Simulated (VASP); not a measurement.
A VASP 6.6.1 single-point calculation on ScF₃

INCAR

```
NSW = 0
ENCUT = 520
GGA = PE
NBANDS = 24
LWAVE = .FALSE.
NELM = 88
PREC = Accurate
SIGMA = 0.8
LASPH = .TRUE.
ISIF = 2
EDIFF = 1E-7
LREAL = .FALSE.
ISMEAR = 1
LCHARG = .FALSE.
IBRION = -1
```

KPOINTS

```
KPOINTS created by Atomic Simulation Environment
0
Gamma
6 6 6
0 0 0
```

POSCAR

```
Sc F
 1.0000000000000000
     4.0297560033000002    0.0000000000000000    0.0000000000000000
     0.0000000000000000    4.0297560033000002    0.0000000000000000
     0.0000000000000000    0.0000000000000000    4.2312438035000000
 Sc  F
   1   3
Cartesian
  0.0000000000000000  0.0000000000000000  0.0000000000000000
  2.0148780016499996  0.0000000000000000  0.0000000000000000
  0.0000000000000000  2.0148780016499996  0.0000000000000000
  0.0000000000000000  0.0000000000000000  2.1156219017500000
```

The recommended PBE PAW datasets give the neutral cell 32 valence electrons.

Command

```
mpirun -np 1 vasp_std
```

OSZICAR

```
N       E                     dE             d eps       ncg     rms          rms(c)
DAV:   1     0.398748039621E+03    0.39875E+03   -0.15375E+04  1928   0.135E+03
DAV:   2     0.262963829681E+01   -0.39612E+03   -0.37144E+03  2440   0.418E+02
DAV:   3    -0.312756497571E+02   -0.33905E+02   -0.33645E+02  2632   0.146E+02
DAV:   4    -0.321879815947E+02   -0.91233E+00   -0.91021E+00  2168   0.236E+01
DAV:   5    -0.322168843937E+02   -0.28903E-01   -0.28893E-01  2720   0.418E+00    0.153E+01
DAV:   6    -0.275084382420E+02    0.47084E+01   -0.13947E+01  2872   0.472E+01    0.654E+00
DAV:   7    -0.274150808162E+02    0.93357E-01   -0.14512E+00  2504   0.965E+00    0.388E+00
DAV:   8    -0.273590888280E+02    0.55992E-01   -0.17707E-01  2480   0.451E+00    0.172E+00
DAV:   9    -0.273565103597E+02    0.25785E-02   -0.45195E-02  2616   0.262E+00    0.307E-01
DAV:  10    -0.273578741667E+02   -0.13638E-02   -0.26590E-02  1976   0.134E+00    0.386E-01
DAV:  11    -0.273565218766E+02    0.13523E-02   -0.78464E-03  2424   0.646E-01    0.751E-02
DAV:  12    -0.273566074879E+02   -0.85611E-04   -0.15002E-03  2464   0.338E-01    0.973E-02
DAV:  13    -0.273564609060E+02    0.14658E-03   -0.49266E-04  2536   0.181E-01    0.136E-02
DAV:  14    -0.273564647411E+02   -0.38351E-05   -0.24774E-05  2496   0.517E-02    0.386E-03
DAV:  15    -0.273564655527E+02   -0.81162E-06   -0.46737E-06  2696   0.176E-02    0.597E-03
DAV:  16    -0.273564651436E+02    0.40908E-06   -0.27885E-06  2664   0.146E-02    0.122E-03
DAV:  17    -0.273564651471E+02   -0.35257E-08   -0.10852E-07  1592   0.405E-03
   1 F= -.27356465E+02 E0= -.27433294E+02  d E =0.230488E+00
```

It converged. Results: gap between bands v and c on the k mesh 5.97 eV; least direct gap on the k mesh 6.33 eV; pressure -1.5 GPa. Band v is the last that the valence electrons fill when counted band by band, and c is the next.

Question: What is wrong with this input?

Answer: Smearing far too wide. On sound settings PBE gives a gap of 5.85 eV on its mesh and a pressure of -1.2 GPa for the intended cell. This run's energy (σ→0) differs from it by 11 meV an atom.

Time and hardware: the VASP run behind this (4 atoms in its input) needed 63 s on one MPI rank of Intel Xeon Platinum 8488C. The host was shared with other jobs.
